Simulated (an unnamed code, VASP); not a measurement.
# FeBO3: VASP beside the unnamed code, part 2 of 2

One calculation is typed for both programs; each brings its own data sets. How far apart do they land? The two relaxations start from unlike cells of this crystal (the structure described is the unnamed code's start), so only their ends are compared.

VASP 6.6.1 and the unnamed code.

So far: Starting point; the unnamed code: relaxation of cell and atoms, PBE.

## (3) VASP: relaxation of cell and atoms, PBE

Level of this step: PBE, spin-polarised from an antiferromagnetic start; plane waves and PAW (Fe, B, O) (VASP).

Its own start cell and the same functional, mesh and smearing now go to VASP, with its own data sets.

Lines of VASP's logs that name or quote its potential files are left out.

Contents of INCAR:

```
SYSTEM = FeBO3
PREC = Accurate
ENCUT = 600
EDIFF = 1E-07
NELM = 200
ISMEAR = 0
SIGMA = 0.02
LREAL = .FALSE.
ALGO = Normal
GGA = PE
NBANDS = 44
ISPIN = 2
MAGMOM = 3.72 -3.72 -0 -0 0 0 0 0 0 0
LASPH = .TRUE.
LMAXMIX = 4
LORBIT = 11
LWAVE = .FALSE.
LCHARG = .FALSE.
ISIF = 3
IBRION = 2
NSW = 80
EDIFFG = -0.005
GGA_COMPAT = .FALSE.
NELMIN = 4
KPAR = 2
```

Contents of POSCAR:

```
FeBO3
1.0
    2.3290313411      1.3446666955      4.8696296697
   -2.3290313411      1.3446666955      4.8696296697
    0.0000000000     -2.6893333910      4.8696296697
Fe B O
2 2 6
Direct
    0.0000000000      0.0000000000      0.0000000000
    0.5000000000      0.5000000000      0.5000000000
    0.2500000000      0.2500000000      0.2500000000
    0.7500000000      0.7500000000      0.7500000000
    0.5478196896      0.9521803104      0.2500000000
    0.2500000577      0.5478195311      0.9521804112
    0.9521804689      0.2499999423      0.5478195888
    0.4521803104      0.0478196896      0.7500000000
    0.7499999423      0.4521804689      0.0478195888
    0.0478195311      0.7500000577      0.4521804112
```

Contents of KPOINTS:

```
Automatic mesh
0
Gamma
6 6 6
0 0 0
```

The projector-augmented-wave data sets are Fe, B and O (PBE family, release 64).

Command:

```sh
$ mpirun -np 2 vasp_std
```

Numbers of over 12 decimals in the logs are rounded to 6 here.

What it wrote:

```text
[banner, memory and clock lines left out]
running    2 mpi-ranks, on    1 nodes
 distrk:  each k-point on    1 cores,    2 groups
 distr:  one band on    1 cores,    1 groups

 POSCAR found type information on POSCAR FeB O
 POSCAR found :  3 types and      10 ions
 LDA part: xc-table for (Slater+PW92), standard interpolation
 POSCAR, INCAR and KPOINTS ok, starting setup
 FFT: planning ... GRIDC
 FFT: planning ... GRID_SOFT
 FFT: planning ... GRID
 WAVECAR not read
 entering main loop
       N       E                     dE             d eps       ncg     rms          rms(c)
DAV:   1     0.690002618767E+03    0.69000E+03   -0.29987E+04  5648   0.161E+03
DAV:   2     0.975303190503E+00   -0.68903E+03   -0.62372E+03  5888   0.423E+02
DAV:   3    -0.910870059124E+02   -0.92062E+02   -0.88253E+02  6740   0.173E+02
DAV:   4    -0.946920783774E+02   -0.36051E+01   -0.35727E+01  7008   0.361E+01
DAV:   5    -0.948192450456E+02   -0.12717E+00   -0.12697E+00  7536   0.670E+00    0.342E+01
DAV:   6    -0.819356440863E+02    0.12884E+02   -0.88978E+01  8144   0.889E+01    0.564E+01
DAV:   7    -0.790238469833E+02    0.29118E+01   -0.11934E+02  7488   0.134E+02    0.214E+01
DAV:   8    -0.779780238824E+02    0.10458E+01   -0.46104E+00  8460   0.259E+01    0.122E+01
DAV:   9    -0.781230417609E+02   -0.14502E+00   -0.64301E+00  8732   0.551E+01    0.130E+01
DAV:  10    -0.774405869455E+02    0.68245E+00   -0.37787E+00  8200   0.334E+01    0.197E+00
DAV:  11    -0.774467088203E+02   -0.61219E-02   -0.55846E-01  8640   0.668E+00    0.126E+00
DAV:  12    -0.774413738226E+02    0.53350E-02   -0.47502E-02  8580   0.310E+00    0.258E-01
DAV:  13    -0.774411893053E+02    0.18452E-03   -0.46086E-03  8044   0.430E-01    0.156E-01
DAV:  14    -0.774412145204E+02   -0.25215E-04   -0.66219E-04  8268   0.577E-01    0.695E-02
DAV:  15    -0.774412154427E+02   -0.92234E-06   -0.14091E-04  7940   0.131E-01    0.531E-02
DAV:  16    -0.774412047468E+02    0.10696E-04   -0.50236E-05  8892   0.138E-01    0.775E-03
DAV:  17    -0.774412064334E+02   -0.16866E-05   -0.13228E-05  6904   0.215E-02    0.640E-03
DAV:  18    -0.774412060428E+02    0.39053E-06   -0.95294E-07  7104   0.185E-02    0.216E-03
DAV:  19    -0.774412060712E+02   -0.28327E-07   -0.47494E-07  5688   0.441E-03
   1 F= -.77441206E+02 E0= -.77441206E+02  d E =-.774412E+02  mag=    -0.0000
 curvature:   0.00 expect dE= 0.000E+00 dE for cont linesearch  0.000E+00
 trial: gam= 0.00000 g(F)=  0.744E-05 g(S)=  0.197E-05 ort = 0.000E+00 (trialstep = 0.100E+01)
 search vector abs. value=  0.941E-05
 bond charge predicted
       N       E                     dE             d eps       ncg     rms          rms(c)
DAV:   1    -0.774412019535E+02    0.40894E-05   -0.21512E-03  6020   0.259E-01    0.189E-02
DAV:   2    -0.774412039952E+02   -0.20417E-05   -0.81275E-05  8344   0.104E-01    0.232E-02
DAV:   3    -0.774412021795E+02    0.18157E-05   -0.83528E-06  7600   0.531E-02    0.965E-03
DAV:   4    -0.774412018396E+02    0.33983E-06   -0.18192E-06  7376   0.799E-03    0.435E-03
DAV:   5    -0.774412016886E+02    0.15108E-06   -0.34513E-07  4880   0.982E-03    0.175E-03
DAV:   6    -0.774412016671E+02    0.21470E-07   -0.19990E-07  3780   0.449E-03
   2 F= -.77441202E+02 E0= -.77441202E+02  d E =0.440407E-05  mag=     0.0000
 trial-energy change:    0.000004  1 .order    0.000004   -0.000009    0.000018
 step:   0.3416(harm=  0.3416)  dis= 0.00008  next Energy=   -77.441208 (dE=-0.161E-05)
 bond charge predicted
       N       E                     dE             d eps       ncg     rms          rms(c)
DAV:   1    -0.774412083286E+02   -0.66400E-05   -0.93590E-04  5952   0.172E-01    0.124E-02
DAV:   2    -0.774412088034E+02   -0.47477E-06   -0.35710E-05  8328   0.688E-02    0.155E-02
DAV:   3    -0.774412079415E+02    0.86190E-06   -0.36474E-06  7608   0.352E-02    0.627E-03
DAV:   4    -0.774412077460E+02    0.19544E-06   -0.79406E-07  6888   0.541E-03    0.284E-03
DAV:   5    -0.774412077001E+02    0.45884E-07   -0.13966E-07  3544   0.647E-03
   3 F= -.77441208E+02 E0= -.77441208E+02  d E =-.162895E-05  mag=     0.0000
 curvature:  -0.17 expect dE=-0.101E-07 dE for cont linesearch -0.714E-08
 trial: gam= 0.00000 g(F)=  0.171E-07 g(S)=  0.422E-07 ort =-0.627E-06 (trialstep = 0.868E+00)
 search vector abs. value=  0.594E-07
 reached required accuracy - stopping structural energy minimisation
```

Parts of OUTCAR (step 3):

```text
ion  position               nearest neighbor table
   1  0.000  0.000  0.000-   5 2.04   8 2.04  10 2.04   7 2.04   6 2.04   9 2.04
   2  0.500  0.500  0.500-   5 2.04   8 2.04   9 2.04   6 2.04   7 2.04  10 2.04
   3  0.250  0.250  0.250-   6 1.39   7 1.39   5 1.39
   4  0.750  0.750  0.750-   9 1.39  10 1.39   8 1.39
   5  0.548  0.952  0.250-   3 1.39   2 2.04   1 2.04
   6  0.250  0.548  0.952-   3 1.39   2 2.04   1 2.04
   7  0.952  0.250  0.548-   3 1.39   1 2.04   2 2.04
   8  0.452  0.048  0.750-   4 1.39   2 2.04   1 2.04
   9  0.750  0.452  0.048-   4 1.39   2 2.04   1 2.04
  10  0.048  0.750  0.452-   4 1.39   1 2.04   2 2.04

  LATTYP: Found a trigonal (rhomboedric) cell.
 ALAT       =     5.5628957055
 COS(alpha) =     0.6494267089

 Subroutine GETGRP returns: Found 12 space group operations
 (whereof  6 operations were pure point group operations)

The static configuration has the point symmetry S_6 .
 The point group associated with its full space group is D_3d.

 Found     32 irreducible k-points:

   k-points           NKPTS =     32   k-points in BZ     NKDIM =     32   number of bands    NBANDS=     44

   dimension x,y,z NGX =    48 NGY =   48 NGZ =   48
   dimension x,y,z NGXF=    96 NGYF=   96 NGZF=   96

   ENCUT  =  600.0 eV  44.10 Ry    6.64 a.u.  11.11 11.11 11.11*2*pi/ulx,y,z

   NELECT =      58.0000    total number of electrons

 k-points in reciprocal lattice and weights: Automatic mesh
   0.00000000  0.00000000  0.00000000       0.005
   0.16666667  0.00000000  0.00000000       0.028
   0.33333333  0.00000000 -0.00000000       0.028
   0.50000000 -0.00000000  0.00000000       0.014
   0.16666667  0.16666667  0.00000000       0.028
   0.33333333  0.16666667  0.00000000       0.056
   0.50000000  0.16666667  0.00000000       0.056
  -0.33333333  0.16666667  0.00000000       0.056
  -0.16666667  0.16666667  0.00000000       0.028
[...]
-0.33333333  0.50000000  0.33333333       0.028
   0.50000000  0.50000000  0.50000000       0.005

 average (electrostatic) potential at core
       1 -47.3686       2 -47.3686       3 -29.2517       4 -29.2517       5 -71.5774
       6 -71.5774       7 -71.5774       8 -71.5774       9 -71.5774      10 -71.5774

 E-fermi :   3.3798

 spin component 1
 k-point     1 :       0.0000    0.0000    0.0000
  band No.  band energies     occupation
    ...
     25       1.5294      1.00000
     26       2.2963      1.00000
     27       2.2963      1.00000
     28       2.6715      1.00000
     29       2.6715      1.00000
     30       4.1794      0.00000
     31       4.1794      0.00000
     32       4.1846      0.00000
     33       5.7958      0.00000
     34       5.7958      0.00000
    ...

 k-point     2 :       0.1667    0.0000    0.0000
  band No.  band energies     occupation
    ...
     25       1.5199      1.00000
     26       2.0062      1.00000
     27       2.2413      1.00000
     28       2.5546      1.00000
     29       2.7071      1.00000
     30       4.1305      0.00000
     31       4.1750      0.00000
     32       4.2483      0.00000
     33       5.6567      0.00000
     34       5.7549      0.00000
    ...

 k-point     3 :       0.3333    0.0000   -0.0000
  band No.  band energies     occupation
    ...
     25       1.2751      1.00000
     26       1.8149      1.00000
     27       2.1895      1.00000
     28       2.8394      1.00000
     29       2.8884      1.00000
     30       4.0212      0.00000
     31       4.1043      0.00000
     32       4.3109      0.00000
     33       5.5252      0.00000
     34       5.6743      0.00000
    ...

 k-point     4 :       0.5000   -0.0000    0.0000
  band No.  band energies     occupation
    ...
     25       1.0368      1.00000
     26       1.8017      1.00000
     27       2.2682      1.00000
     28       3.0354      1.00000
     29       3.2112      1.00000
     30       3.9567      0.00000
     31       4.0234      0.00000
     32       4.2812      0.00000
     33       5.5188      0.00000
     34       5.6380      0.00000
    ...

 k-point     5 :       0.1667    0.1667    0.0000
  band No.  band energies     occupation
    ...
     25       1.4764      1.00000
     26       2.1096      1.00000
     27       2.1185      1.00000
     28       2.5114      1.00000
     29       2.7223      1.00000
     30       4.1460      0.00000
     31       4.1944      0.00000
     32       4.2228      0.00000
     33       5.6318      0.00000
     34       5.7421      0.00000
    ...

 k-point     6 :       0.3333    0.1667    0.0000
  band No.  band energies     occupation
    ...
     25       1.3537      1.00000
     26       1.8061      1.00000
     27       2.1867      1.00000
     28       2.6318      1.00000
     29       2.7811      1.00000
     30       4.0831      0.00000
     31       4.1462      0.00000
     32       4.2672      0.00000
     33       5.5576      0.00000
     34       5.6423      0.00000
    ...

  Total        0.0014718      0.0014718     -0.0021026     -0.0000000      0.0000000     -0.0000000
  in kB        0.0257713      0.0257713     -0.0368173     -0.0000000      0.0000000     -0.0000000
  external PRESSURE =       0.0049084 kB  Pullay stress =       0.0000000 kB

  energy-cutoff  :      600.00
  volume of cell :       91.50
      direct lattice vectors                 reciprocal lattice vectors
     2.328981811  1.344638099  4.869698891     0.214686091  0.123949088  0.068450502
    -2.328981811  1.344638099  4.869698891    -0.214686091  0.123949088  0.068450502
    -0.000000000 -2.689276198  4.869698891     0.000000000 -0.247898177  0.068450502

 POSITION                                       TOTAL-FORCE (eV/Angst)
 -----------------------------------------------------------------------------------
     -0.00000      0.00000      0.00000        -0.000000     -0.000000      0.000000
     -0.00000      0.00000      7.30455        -0.000000     -0.000000      0.000000
     -0.00000      0.00000      3.65227        -0.000000     -0.000000      0.000000
     -0.00000      0.00000     10.95682        -0.000000     -0.000000      0.000000
     -0.94183      1.34464      8.52197         0.000243      0.000000     -0.000000
     -0.69357     -1.48797      8.52197        -0.000121      0.000210      0.000000
      1.63541      0.14333      8.52197        -0.000121     -0.000210     -0.000000
      0.94183     -1.34464      6.08712        -0.000243     -0.000000      0.000000
      0.69357      1.48797      6.08712         0.000121     -0.000210      0.000000
     -1.63541     -0.14333      6.08712         0.000121      0.000210     -0.000000
 -----------------------------------------------------------------------------------
    total drift:                                0.000000      0.000000      0.000000

  FREE ENERGIE OF THE ION-ELECTRON SYSTEM (eV)
  ---------------------------------------------------
  free  energy   TOTEN  =       -77.4412077001 eV

  energy  without entropy=      -77.4412077001  energy(sigma->0) =      -77.44120770

 reached required accuracy - stopping structural energy minimisation

 total charge
# of ion       s       p       d       tot
------------------------------------------
    1        0.339   0.478   5.819   6.635
    2        0.339   0.478   5.819   6.635
    3        0.728   1.407   0.000   2.135
    4        0.728   1.407   0.000   2.135
    5        1.557   3.567   0.000   5.124
    6        1.557   3.567   0.000   5.124
    7        1.557   3.567   0.000   5.124
    8        1.557   3.567   0.000   5.124
    9        1.557   3.567   0.000   5.124
   10        1.557   3.567   0.000   5.124
--------------------------------------------------
tot         11.478  25.171  11.638  48.287

 magnetization (x)
# of ion       s       p       d       tot
------------------------------------------
    1        0.012   0.012   3.860   3.884
    2       -0.012  -0.012  -3.860  -3.884
    3        0.000   0.000   0.000   0.000
    4        0.000   0.000   0.000   0.000
    5        0.000   0.000   0.000   0.000
    6        0.000   0.000   0.000   0.000
    7        0.000   0.000   0.000   0.000
    8        0.000   0.000   0.000   0.000
    9        0.000   0.000   0.000   0.000
   10        0.000   0.000   0.000   0.000
--------------------------------------------------
tot          0.000   0.000   0.000   0.000

[... 2 further parts left out ...]
```

CONTCAR:

```
FeBO3
   1.00000000000000
     2.3289818105580125    1.3446380990394942    4.8696988911703398
    -2.3289818105580125    1.3446380990394942    4.8696988911703398
    -0.0000000000000000   -2.6892761980789883    4.8696988911703398
  Fe              B               O
     2     2     6
Direct
     0.0000000000000000    0.0000000000000000    0.0000000000000000
     0.5000000000000000    0.5000000000000000    0.5000000000000000
     0.2500000000000000    0.2500000000000000    0.2500000000000000
     0.7500000000000000    0.7500000000000000    0.7500000000000000
     0.5478017472278405    0.9521982527721595    0.2500000000000000
     0.2500000576999992    0.5478015887278467    0.9521983535721542
     0.9521984112721533    0.2499999423000008    0.5478016464278458
     0.4521982527721595    0.0478017472278405    0.7500000000000000
     0.7499999423000009    0.4521984112721604    0.0478016464278458
     0.0478015887278396    0.7500000576999991    0.4521983535721542
```

The magnetic state follows from one typed start and may not be the lowest.

## (4) Side by side

Known differences besides the potentials themselves: VASP starts from the moments at which the unnamed code ended; the data sets hold 74 valence electrons in the unnamed code (on its default PAW (the set named soft_2) files) and 58 in VASP; the cutoff is 420 eV in the unnamed code and 600 eV in VASP; the unnamed code adds a Pulay correction to the stress that steers its cell, VASP none; site moments are counted in spheres of each program's own size. Total energies have different zeros and are not compared.

The two programs side by side:

| quantity | unnamed code | VASP | difference |
| --- | --- | --- | --- |
| volume (Å³) | 91.73 | 91.50 | +0.25 % |
| edge a after relaxation, in the typed setting (Å) | 5.573 | 5.563 | +0.19 % |
| moment on Fe1 (μB) | 3.72 | 3.88 | -0.17 |
| moment on Fe2 (μB) | -3.72 | -3.88 | +0.17 |

## (5) Outcome

* difference in volume (relaxation of cell and atoms, PBE): 0.25 %

In words: The difference in volume is 0.25 % (relaxation of cell and atoms, PBE), within the 1.2 % picked in this series as the mark of a large difference, as far as the stopping tolerances let one tell. The data sets hold unlike numbers of valence electrons (74 in the unnamed code and 58 in VASP), so part of the differences may come from the potentials. 2 further pairs of this series are not shown here. Such differences can come from data sets, numerical settings and the points named under the comparisons, not from the functional's error against experiment.

[Lines on the potential files, build, host, timing and source positions are cut from VASP's logs without a mark.]

[Logs are printed without paths, hosts, clocks, repeated set-up lines and the standing remarks that a program may print on its own settings, such as how far it seeks lower states.]

[Hosts, paths, dates, database ids (printed as entryN), source tags and the programs' standing remarks are cut or masked in the printed files.]

[VASP runs that did not converge can be left out without a line of their own.]
